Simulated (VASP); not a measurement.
# ZnS: NMR shieldings, part 2 of 4

Wanted: the shieldings and field gradients at the nuclei of ZnS. The cell is of the zinc-blende type, one of the forms listed for this formula. The start is a cell from a database of measured crystal structures.

VASP 6.6.1, plane waves and PAW; the level of theory is named at each step.

So far. Step 2 (Ground state): The cell has a gap of 1.88 eV on this mesh and a pressure of -4.4 GPa, which holds the misfit of the given cell and coordinates with this functional, and any error of cutoff, mesh and data sets.

The database entry behind the starting cell differs from later determinations by our own check (about 0.1 % short), so it need not match the best structure at ambient conditions.

**3. Shielding tensors**

This step: chemical shifts by linear response (GIPAW), LDA; plane waves and PAW (Zn, S) (VASP 6.6.1).

LCHIMAG computes the induced currents by linear response. It needs tightly converged orbitals and a cutoff well above the default; LEFG adds the field gradients at no cost.

The input, INCAR:

```
SYSTEM = ZnS
PREC = Accurate
ENCUT = 390
EDIFF = 1E-09
NELM = 100
ISMEAR = 0
SIGMA = 0.01
LREAL = .FALSE.
ALGO = Normal
GGA = CA
NBANDS = 15
LWAVE = .FALSE.
LCHARG = .FALSE.
KPAR = 2
LCHIMAG = .TRUE.
LEFG = .TRUE.
DQ = 0.001
ICHIBARE = 1
LNMR_SYM_RED = .TRUE.
```

The input, POSCAR:

```
ZnS
1.0
    0.0000000000      2.7020000000      2.7020000000
    2.7020000000      0.0000000000      2.7020000000
    2.7020000000      2.7020000000      0.0000000000
Zn S
1 1
Direct
    0.7500000000      0.7500000000      0.7500000000
    0.0000000000      0.0000000000      0.0000000000
```

The input, KPOINTS:

```
Automatic mesh
0
Gamma
12 12 12
0 0 0
```

PAW data sets: Zn and S (PBE family, release 64).

Run with:

```bash
$ mpirun -np 2 vasp_std
```

The program printed:

```text
[banner, memory and clock lines left out]
running    2 mpi-ranks, on    1 nodes
 distrk:  each k-point on    1 cores,    2 groups
 distr:  one band on    1 cores,    1 groups

 POSCAR found type information on POSCAR ZnS
 POSCAR found :  2 types and       2 ions
 [... a notice as in an earlier step ...]

 LDA part: xc-table for (Slater(with rela. corr.)+CA(PZ))
 , standard interpolation
 POSCAR, INCAR and KPOINTS ok, starting setup
 FFT: planning ... GRIDC
 FFT: planning ... GRID_SOFT
 FFT: planning ... GRID
 WAVECAR not read
 entering main loop
       N       E                     dE             d eps       ncg     rms          rms(c)
DAV:   1     0.723114748764E+02    0.72311E+02   -0.73171E+03  2160   0.116E+03
DAV:   2    -0.401047209867E+01   -0.76322E+02   -0.71486E+02  2447   0.233E+02
DAV:   3    -0.859285149454E+01   -0.45824E+01   -0.45616E+01  2671   0.579E+01
DAV:   4    -0.863698064711E+01   -0.44129E-01   -0.44119E-01  2671   0.597E+00
DAV:   5    -0.863748006421E+01   -0.49942E-03   -0.49940E-03  2755   0.601E-01    0.615E+00
DAV:   6    -0.822882033370E+01    0.40866E+00   -0.96484E-01  3053   0.368E+01    0.485E+00
DAV:   7    -0.820979151664E+01    0.19029E-01   -0.24815E-01  2517   0.534E+00    0.236E+00
DAV:   8    -0.820438933363E+01    0.54022E-02   -0.53763E-03  2704   0.828E-01    0.610E-01
DAV:   9    -0.820387102689E+01    0.51831E-03   -0.87037E-04  2633   0.277E-01    0.814E-02
DAV:  10    -0.820389266974E+01   -0.21643E-04   -0.10406E-04  2810   0.131E-01    0.233E-02
DAV:  11    -0.820389052530E+01    0.21444E-05   -0.29574E-05  2650   0.940E-02    0.713E-03
DAV:  12    -0.820389054919E+01   -0.23887E-07   -0.19746E-06  3400   0.288E-02    0.316E-03
DAV:  13    -0.820389047327E+01    0.75917E-07   -0.35186E-07  2936   0.643E-03    0.688E-04
DAV:  14    -0.820389047712E+01   -0.38519E-08   -0.35402E-08  2762   0.148E-03    0.324E-04
DAV:  15    -0.820389047685E+01    0.26603E-09   -0.62180E-10  1899   0.834E-04
ion   1
     0.0000000     0.0000000    -0.0000000     0.0000000     0.0000000     0.0000000
     0.0000468     0.0000000    -0.0000000     0.0000000     0.0000000     0.0000000
     0.0000645     0.0000000    -0.0000000     0.0000000     0.0000000     0.0000000
     0.0000888     0.0000000    -0.0000000     0.0000000     0.0000000     0.0000000
     0.0001223     0.0000000    -0.0000000     0.0000000     0.0000000     0.0000000

     0.0000000     0.0000000    -0.0000000     0.0000000     0.0000000     0.0000000
     0.0000468     0.0000000    -0.0000000     0.0000000     0.0000000     0.0000000
     0.0000645     0.0000000    -0.0000000     0.0000000     0.0000000     0.0000000
     0.0000888     0.0000000    -0.0000000     0.0000000     0.0000000     0.0000000
     0.0001223     0.0000000    -0.0000000     0.0000000     0.0000000     0.0000000

ion   2
     0.0000000    -0.0000000    -0.0000000     0.0000000    -0.0000000     0.0000000
     0.0000369    -0.0000000    -0.0000000     0.0000000    -0.0000000     0.0000000
     0.0000508    -0.0000000    -0.0000000     0.0000000    -0.0000000     0.0000000
     0.0000700    -0.0000000    -0.0000000     0.0000000    -0.0000000     0.0000000
     0.0000964    -0.0000000    -0.0000000     0.0000000    -0.0000000     0.0000000

     0.0000000    -0.0000000    -0.0000000     0.0000000    -0.0000000     0.0000000
     0.0000369    -0.0000000    -0.0000000     0.0000000    -0.0000000     0.0000000
     0.0000508    -0.0000000    -0.0000000     0.0000000    -0.0000000     0.0000000
     0.0000700    -0.0000000    -0.0000000     0.0000000    -0.0000000     0.0000000
     0.0000964    -0.0000000    -0.0000000     0.0000000    -0.0000000     0.0000000

   1 F= -.82038905E+01 E0= -.82038905E+01  d E =-.191721E-60
DAV:   1    -0.674579951383E+02   -0.67458E+02    0.00000E+00     0   0.000E+00
DAV:   2    -0.674579951383E+02    0.00000E+00    0.00000E+00     0   0.000E+00
BDIR= 1  IDIR= 2  IQ= -1
DAV:   1    -0.134912865266E+03   -0.13491E+03   -0.14329E-02  2790   0.785E-01
DAV:   2    -0.134912940344E+03   -0.75079E-04   -0.75078E-04  2251   0.191E-01
DAV:   3    -0.134912940937E+03   -0.59314E-06   -0.59313E-06  3014   0.209E-02
DAV:   4    -0.134912940945E+03   -0.78519E-08   -0.78958E-08  2447   0.204E-03
DAV:   5    -0.134912940945E+03   -0.16934E-09   -0.14644E-09  2926   0.291E-04
       N       E                     dE             d eps       ncg     rms
RMM:   1    -0.399932788051E+02   -0.39993E+02   -0.58352E+01  4086   0.443E+01
RMM:   2    -0.419383146809E+02   -0.19450E+01   -0.37528E+00  4449   0.852E+00
RMM:   3    -0.420298457291E+02   -0.91531E-01   -0.20727E-01  4475   0.143E+00
RMM:   4    -0.420356652216E+02   -0.58195E-02   -0.95722E-03  4503   0.284E-01
RMM:   5    -0.420360699517E+02   -0.40473E-03   -0.11706E-03  4526   0.665E-02
RMM:   6    -0.420361222855E+02   -0.52334E-04   -0.82372E-05  4536   0.168E-02
RMM:   7    -0.420361265616E+02   -0.42761E-05   -0.14439E-05  4521   0.452E-03
RMM:   8    -0.420361270775E+02   -0.51592E-06   -0.73196E-07  4138   0.118E-03
RMM:   9    -0.420361271173E+02   -0.39801E-07   -0.12289E-07  3337   0.350E-04
RMM:  10    -0.420361271232E+02   -0.58816E-08   -0.85147E-09  2805   0.128E-04
RMM:  11    -0.420361271237E+02   -0.48233E-09   -0.14396E-09  2689   0.678E-05
BDIR= 1  IDIR= 2  IQ=  0
DAV:   1    -0.134915809728E+03   -0.13492E+03   -0.44165E-10  1388   0.301E-04
DAV:   2    -0.134915809728E+03   -0.37488E-10   -0.14412E-10  1276   0.125E-04
       N       E                     dE             d eps       ncg     rms
RMM:   1    -0.400563986100E+02   -0.40056E+02   -0.58831E+01  4089   0.442E+01
RMM:   2    -0.419871122595E+02   -0.19307E+01   -0.37388E+00  4440   0.851E+00
RMM:   3    -0.420779497896E+02   -0.90838E-01   -0.20575E-01  4444   0.143E+00
RMM:   4    -0.420838010251E+02   -0.58512E-02   -0.95640E-03  4462   0.284E-01
RMM:   5    -0.420842002924E+02   -0.39927E-03   -0.11426E-03  4465   0.661E-02
RMM:   6    -0.420842531264E+02   -0.52834E-04   -0.81955E-05  4461   0.167E-02
RMM:   7    -0.420842574363E+02   -0.43099E-05   -0.14641E-05  4445   0.450E-03
RMM:   8    -0.420842579608E+02   -0.52448E-06   -0.73001E-07  4032   0.117E-03
RMM:   9    -0.420842580010E+02   -0.40233E-07   -0.12545E-07  3191   0.348E-04
RMM:  10    -0.420842580070E+02   -0.59906E-08   -0.84971E-09  2691   0.127E-04
RMM:  11    -0.420842580075E+02   -0.48663E-09   -0.14696E-09  2560   0.676E-05
BDIR= 1  IDIR= 2  IQ=  1
DAV:   1    -0.134918936964E+03   -0.13492E+03   -0.14329E-02  2804   0.785E-01
DAV:   2    -0.134919011963E+03   -0.74998E-04   -0.74998E-04  2237   0.192E-01
DAV:   3    -0.134919012560E+03   -0.59741E-06   -0.59741E-06  3007   0.210E-02
[...]
N       E                     dE             d eps       ncg     rms
RMM:   1    -0.502390639231E+02   -0.50239E+02   -0.10496E+02  4235   0.436E+01
RMM:   2    -0.525360166438E+02   -0.22970E+01   -0.46564E+00  4479   0.801E+00
RMM:   3    -0.526428726513E+02   -0.10686E+00   -0.20960E-01  4500   0.141E+00
RMM:   4    -0.526489028915E+02   -0.60302E-02   -0.12420E-02  4542   0.301E-01
RMM:   5    -0.526493443004E+02   -0.44141E-03   -0.87502E-04  4530   0.690E-02
RMM:   6    -0.526493814372E+02   -0.37137E-04   -0.81073E-05  4557   0.180E-02
RMM:   7    -0.526493849373E+02   -0.35001E-05   -0.70518E-06  4538   0.460E-03
RMM:   8    -0.526493852425E+02   -0.30524E-06   -0.68572E-07  4108   0.129E-03
RMM:   9    -0.526493852749E+02   -0.32373E-07   -0.60354E-08  3255   0.365E-04
RMM:  10    -0.526493852778E+02   -0.29186E-08   -0.68295E-09  2877   0.132E-04
RMM:  11    -0.526493852782E+02   -0.33949E-09   -0.58647E-10  2742   0.650E-05
BDIR= 3  IDIR= 1  IQ=  0
DAV:   1    -0.134915809728E+03   -0.13492E+03   -0.44175E-10  1388   0.301E-04
DAV:   2    -0.134915809728E+03    0.40700E-10   -0.14429E-10  1276   0.125E-04
       N       E                     dE             d eps       ncg     rms
RMM:   1    -0.502579788776E+02   -0.50258E+02   -0.10499E+02  4234   0.436E+01
RMM:   2    -0.525516003590E+02   -0.22936E+01   -0.46476E+00  4462   0.799E+00
RMM:   3    -0.526570863858E+02   -0.10549E+00   -0.20380E-01  4458   0.140E+00
RMM:   4    -0.526629172146E+02   -0.58308E-02   -0.12297E-02  4482   0.300E-01
RMM:   5    -0.526633536674E+02   -0.43645E-03   -0.86973E-04  4470   0.687E-02
RMM:   6    -0.526633894687E+02   -0.35801E-04   -0.79908E-05  4497   0.179E-02
RMM:   7    -0.526633928919E+02   -0.34232E-05   -0.67436E-06  4469   0.455E-03
RMM:   8    -0.526633931910E+02   -0.29910E-06   -0.69117E-07  4038   0.128E-03
RMM:   9    -0.526633932233E+02   -0.32287E-07   -0.59840E-08  3159   0.360E-04
RMM:  10    -0.526633932262E+02   -0.28855E-08   -0.69996E-09  2768   0.131E-04
RMM:  11    -0.526633932265E+02   -0.34094E-09   -0.58036E-10  2619   0.645E-05
BDIR= 3  IDIR= 1  IQ=  1
DAV:   1    -0.134930698972E+03   -0.13493E+03   -0.13754E-02  2839   0.786E-01
DAV:   2    -0.134930774273E+03   -0.75301E-04   -0.75301E-04  2167   0.192E-01
DAV:   3    -0.134930774869E+03   -0.59628E-06   -0.59625E-06  3063   0.209E-02
DAV:   4    -0.134930774877E+03   -0.82768E-08   -0.82947E-08  2412   0.205E-03
DAV:   5    -0.134930774877E+03   -0.18090E-09   -0.15473E-09  2932   0.296E-04
       N       E                     dE             d eps       ncg     rms
RMM:   1    -0.502722720259E+02   -0.50272E+02   -0.10498E+02  4236   0.436E+01
RMM:   2    -0.525640029855E+02   -0.22917E+01   -0.46363E+00  4478   0.801E+00
RMM:   3    -0.526688700384E+02   -0.10487E+00   -0.20274E-01  4501   0.140E+00
RMM:   4    -0.526746441033E+02   -0.57741E-02   -0.12221E-02  4540   0.300E-01
RMM:   5    -0.526750759001E+02   -0.43180E-03   -0.86061E-04  4531   0.685E-02
RMM:   6    -0.526751112786E+02   -0.35378E-04   -0.79836E-05  4553   0.178E-02
RMM:   7    -0.526751146817E+02   -0.34031E-05   -0.66970E-06  4535   0.453E-03
RMM:   8    -0.526751149782E+02   -0.29646E-06   -0.70197E-07  4104   0.127E-03
RMM:   9    -0.526751150106E+02   -0.32400E-07   -0.59975E-08  3250   0.357E-04
RMM:  10    -0.526751150134E+02   -0.28805E-08   -0.72789E-09  2875   0.130E-04
RMM:  11    -0.526751150138E+02   -0.34613E-09   -0.58056E-10  2732   0.641E-05
BDIR= 3  IDIR= 2  IQ= -1
DAV:   1    -0.134912865266E+03   -0.13491E+03   -0.14329E-02  2790   0.785E-01
DAV:   2    -0.134912940344E+03   -0.75079E-04   -0.75078E-04  2251   0.191E-01
DAV:   3    -0.134912940937E+03   -0.59310E-06   -0.59313E-06  3014   0.209E-02
DAV:   4    -0.134912940945E+03   -0.79102E-08   -0.78958E-08  2447   0.204E-03
DAV:   5    -0.134912940946E+03   -0.17792E-09   -0.14648E-09  2926   0.291E-04
       N       E                     dE             d eps       ncg     rms
RMM:   1    -0.486874002628E+02   -0.48687E+02   -0.98120E+01  4253   0.440E+01
RMM:   2    -0.509740216333E+02   -0.22866E+01   -0.44388E+00  4478   0.803E+00
RMM:   3    -0.510729948129E+02   -0.98973E-01   -0.21813E-01  4499   0.139E+00
RMM:   4    -0.510784580722E+02   -0.54633E-02   -0.10302E-02  4513   0.289E-01
RMM:   5    -0.510788225620E+02   -0.36449E-03   -0.79202E-04  4504   0.668E-02
RMM:   6    -0.510788571426E+02   -0.34581E-04   -0.68643E-05  4533   0.177E-02
RMM:   7    -0.510788602957E+02   -0.31531E-05   -0.69803E-06  4523   0.462E-03
RMM:   8    -0.510788606137E+02   -0.31791E-06   -0.58496E-07  4046   0.130E-03
RMM:   9    -0.510788606442E+02   -0.30553E-07   -0.65006E-08  3245   0.376E-04
RMM:  10    -0.510788606475E+02   -0.32966E-08   -0.62225E-09  2878   0.138E-04
RMM:  11    -0.510788606478E+02   -0.34205E-09   -0.71078E-10  2721   0.685E-05
BDIR= 3  IDIR= 2  IQ=  0
DAV:   1    -0.134915809728E+03   -0.13492E+03   -0.44177E-10  1388   0.301E-04
DAV:   2    -0.134915809728E+03   -0.38028E-10   -0.14454E-10  1276   0.125E-04
       N       E                     dE             d eps       ncg     rms
RMM:   1    -0.485944498745E+02   -0.48594E+02   -0.97664E+01  4249   0.440E+01
RMM:   2    -0.508691729499E+02   -0.22747E+01   -0.44295E+00  4458   0.805E+00
RMM:   3    -0.509676902577E+02   -0.98517E-01   -0.21773E-01  4459   0.140E+00
RMM:   4    -0.509731512547E+02   -0.54610E-02   -0.10291E-02  4464   0.290E-01
RMM:   5    -0.509735150637E+02   -0.36381E-03   -0.79057E-04  4449   0.671E-02
RMM:   6    -0.509735496609E+02   -0.34597E-04   -0.68544E-05  4474   0.178E-02
RMM:   7    -0.509735528112E+02   -0.31503E-05   -0.69987E-06  4449   0.463E-03
RMM:   8    -0.509735531301E+02   -0.31890E-06   -0.58377E-07  3969   0.130E-03
RMM:   9    -0.509735531606E+02   -0.30541E-07   -0.65181E-08  3139   0.375E-04
RMM:  10    -0.509735531639E+02   -0.33108E-08   -0.61989E-09  2752   0.138E-04
RMM:  11    -0.509735531643E+02   -0.34071E-09   -0.70676E-10  2586   0.683E-05
BDIR= 3  IDIR= 2  IQ=  1
DAV:   1    -0.134918936964E+03   -0.13492E+03   -0.14329E-02  2804   0.785E-01
DAV:   2    -0.134919011963E+03   -0.74998E-04   -0.74998E-04  2237   0.192E-01
DAV:   3    -0.134919012560E+03   -0.59742E-06   -0.59741E-06  3007   0.210E-02
DAV:   4    -0.134919012568E+03   -0.78920E-08   -0.79132E-08  2447   0.205E-03
DAV:   5    -0.134919012568E+03   -0.12946E-09   -0.14631E-09  2894   0.292E-04
       N       E                     dE             d eps       ncg     rms
RMM:   1    -0.484998663207E+02   -0.48500E+02   -0.97192E+01  4247   0.440E+01
RMM:   2    -0.507622528153E+02   -0.22624E+01   -0.44148E+00  4477   0.807E+00
RMM:   3    -0.508610067610E+02   -0.98754E-01   -0.22186E-01  4498   0.140E+00
RMM:   4    -0.508666040792E+02   -0.55973E-02   -0.10331E-02  4514   0.292E-01
RMM:   5    -0.508669675659E+02   -0.36349E-03   -0.78484E-04  4505   0.674E-02
RMM:   6    -0.508670031129E+02   -0.35547E-04   -0.69709E-05  4528   0.179E-02
RMM:   7    -0.508670063207E+02   -0.32078E-05   -0.72834E-06  4525   0.467E-03
RMM:   8    -0.508670066443E+02   -0.32353E-06   -0.58818E-07  4051   0.131E-03
RMM:   9    -0.508670066750E+02   -0.30718E-07   -0.66189E-08  3255   0.378E-04
RMM:  10    -0.508670066783E+02   -0.33615E-08   -0.62942E-09  2868   0.139E-04
RMM:  11    -0.508670066787E+02   -0.34717E-09   -0.73138E-10  2714   0.686E-05
       N       E                     dE             d eps       ncg     rms
RLQ:   1    -0.437389509732E+01   -0.43739E+01   -0.30667E+01  2807   0.653E+01
RLQ:   2    -0.452414780637E+01   -0.15025E+00   -0.31938E-01  4196   0.287E+00
RLQ:   3    -0.452920355280E+01   -0.50557E-02   -0.73193E-03  4231   0.456E-01
RLQ:   4    -0.452939144718E+01   -0.18789E-03   -0.42512E-04  4235   0.705E-02
RLQ:   5    -0.452940354914E+01   -0.12102E-04   -0.26473E-05  4242   0.145E-02
RLQ:   6    -0.452940435357E+01   -0.80443E-06   -0.15491E-06  4188   0.336E-03
RLQ:   7    -0.452940442652E+01   -0.72945E-07   -0.21676E-07  3949   0.794E-04
RLQ:   8    -0.452940443389E+01   -0.73738E-08   -0.10994E-08  3095   0.207E-04
RLQ:   9    -0.452940443457E+01   -0.68352E-09   -0.18065E-09  2343   0.762E-05
```

Elapsed: 4 min, on 2 MPI ranks of Intel Xeon 6975P-C (Granite Rapids), shared host; peak memory 0.54 GiB.

Parts of OUTCAR (step 3):

```text
The static configuration has the point symmetry T_d .

 Found     72 irreducible k-points:

   k-points           NKPTS =     72   k-points in BZ     NKDIM =     72   number of bands    NBANDS=     15

   ENCUT  =  390.0 eV  28.66 Ry    5.35 a.u.   6.15  6.15  6.15*2*pi/ulx,y,z

   NELECT =      18.0000    total number of electrons

  Total       -1.0966278     -1.0966278     -1.0966278      0.0000000      0.0000000     -0.0000000
  in kB      -44.5331917    -44.5331917    -44.5331917      0.0000000      0.0000000     -0.0000000
  external PRESSURE =     -44.5331917 kB  Pullay stress =       0.0000000 kB

  energy-cutoff  :      390.00
  volume of cell :       39.45
      direct lattice vectors                 reciprocal lattice vectors
     0.000000000  2.702000000  2.702000000    -0.185048113  0.185048113  0.185048113
     2.702000000  0.000000000  2.702000000     0.185048113 -0.185048113  0.185048113
     2.702000000  2.702000000  0.000000000     0.185048113  0.185048113 -0.185048113

 POSITION                                       TOTAL-FORCE (eV/Angst)
 -----------------------------------------------------------------------------------
      4.05300      4.05300      4.05300        -0.000000      0.000000      0.000000
      0.00000      0.00000      0.00000         0.000000     -0.000000     -0.000000
 -----------------------------------------------------------------------------------
    total drift:                                0.000000      0.000000      0.000000

 Electric field gradients after diagonalization (V/A^2)
 (convention: |V_zz| > |V_xx| > |V_yy|)
----------------------------------------------------------------------
 ion       V_xx      V_yy      V_zz     asymmetry (V_yy - V_xx)/ V_zz
----------------------------------------------------------------------
   1       0.003     0.003    -0.006       0.000
   2       0.000     0.000    -0.000       0.000
----------------------------------------------------------------------

  ORBITAL MAGNETIC SUSCEPTIBILITY, excluding core contribution
 -------------------------------------------------------------
  Approximate magnetic susceptibility, pGv (10^-6 cm^3/mole)
     1        -30.573791         -0.000000          0.000000
     2          0.000000        -30.573791          0.000000
     3         -0.000000          0.000000        -30.573791
 -------------------------------------------------------------
  Approximate magnetic susceptibility, vGv (10^-6 cm^3/mole)
     1        -27.919208          0.000000          0.000000
     2          0.000000        -27.919208          0.000000
     3          0.000000          0.000000        -27.919208

  CSA tensor (J. Mason, Solid State Nucl. Magn. Reson. 2, 285 (1993))
  for chemical shielding  (including the isotropic core contribution)

  BDIR labels direction of applied magnetic field (i.e. B0)
  For BDIR==1, B0 along x-axis, etc.
  Induced field listed along cartesian directions for each BDIR
 ------------------------------------------------------------------------------------------
                 EXCLUDING G=0 CONTRIBUTION              INCLUDING G=0 CONTRIBUTION
 ------------------------------------------------------------------------------------------
  ion  BDIR            X           Y           Z                X           Y           Z
          (   iso_shield        span        skew ) (   iso_shield        span        skew )
 ------------------------------------------------------------------------------------------
    1     1    1212.1229      0.0000     -0.0000        1224.8897      0.0000     -0.0000
          2      -0.0000   1212.1229      0.0000          -0.0000   1224.8897      0.0000
          3       0.0000     -0.0000   1212.1229           0.0000     -0.0000   1224.8897
          (    1212.1229      0.0000      0.0000 ) (    1224.8897      0.0000      0.0000 )

    2     1     578.2743     -0.0000     -0.0000         591.0411     -0.0000     -0.0000
          2       0.0000    578.2743      0.0000           0.0000    591.0411      0.0000
          3      -0.0000     -0.0000    578.2743          -0.0000     -0.0000    591.0411
          (     578.2743      0.0000      0.0000 ) (     591.0411      0.0000      0.0000 )
 ------------------------------------------------------------------------------------------

[... 4 parts as in an earlier step ...]

[... 2 further parts left out ...]
```

This step gave:

```
free energy (TOTEN) : -8.204 eV
Fermi energy        : 1.962 eV
pressure            : -4.453 GPa
```

Valence and core; the G = 0 term is that of a spherical sample. NMR shielding, by row:

| atom | isotropic shielding (ppm) | span (ppm) | skew | isotropic shielding without the G = 0 term (ppm) |
| --- | --- | --- | --- | --- |
| Zn1 | 1225 | 0 | - | 1212 |
| S2 | 591 | 0 | - | 578.3 |

Electric field gradients, by row:

| atom | Vxx (V/Å²) | Vyy (V/Å²) | Vzz (V/Å²) | asymmetry |
| --- | --- | --- | --- | --- |
| Zn1 | 0.003 | 0.003 | -0.006 | - |
| S2 | 0 | 0 | 0 | - |

(Continued in part 3 of 4.)

[Lines on the potential files, build, host, timing and source positions are cut from VASP's logs without a mark.]

[Logs are printed without paths, hosts, clocks, repeated set-up lines and the standing remarks that a program may print on its own settings, such as how far it seeks lower states.]

[Hosts, paths, dates, database ids (printed as entryN), source tags and the programs' standing remarks are cut or masked in the printed files.]
